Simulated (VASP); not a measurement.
Set up this calculation in VASP 6.6.1, as the native input.

| Property | Result |
| --- | --- |
| Task | single point |
| Functional | LDA |
| Potentials or basis | VASP PAW LDA potentials, release 64 (Li_sv, Mg) |
| Cutoff | 520 eV |
| k mesh | 5 × 5 × 5 |
| Occupations | gaussian, width 0.1 eV |
| Spin | no spin polarisation |
| Dipole correction | no |
| Further INCAR settings | ALGO = Normal; EDIFF = 1e-06; NBANDS = 14 |

The structure of Li3Mg lies in POSCAR:

```
Li3Mg
1.0
    0.0000000000      3.3580935139      3.3580935139
    3.3580935139      0.0000000000      3.3580935139
    3.3580935139      3.3580935139      0.0000000000
Li Mg
3 1
Direct
    0.2500000000      0.2500000000      0.2500000000
    0.5000000000      0.5000000000      0.5000000000
    0.7500000000      0.7500000000      0.7500000000
    0.0000000000      0.0000000000      0.0000000000
```

The cell comes from a database or a generator and needn't be the stable form of this composition.

One way to write it, as run:

INCAR

```
PREC = Accurate
ENCUT = 520
EDIFF = 1E-6
ISMEAR = 0
SIGMA = 0.1
LREAL = F
LASPH = T
NELM = 80
ALGO = Normal
ISIF = 2
LWAVE = F
LCHARG = F
NBANDS = 14
```

KPOINTS

```
Automatic mesh
0
Gamma
  5 5 5
```

Potentials or basis: VASP PAW LDA potentials, release 64 (Li_sv, Mg).

Launch:

```bash
$ cat potpaw_LDA.64/Li_sv/POTCAR potpaw_LDA.64/Mg/POTCAR > POTCAR
$ mpirun -np 1 vasp_std > vasp.out
```

Results of the run:

The band gap on the k mesh is none (metal or under the smearing width).

Wall time 10 s on 1 thread of Intel(R) Xeon(R) Platinum 8259CL CPU @ 2.50GHz (Skylake/Cascade Lake), on a shared host, peak memory 0.17 GiB.
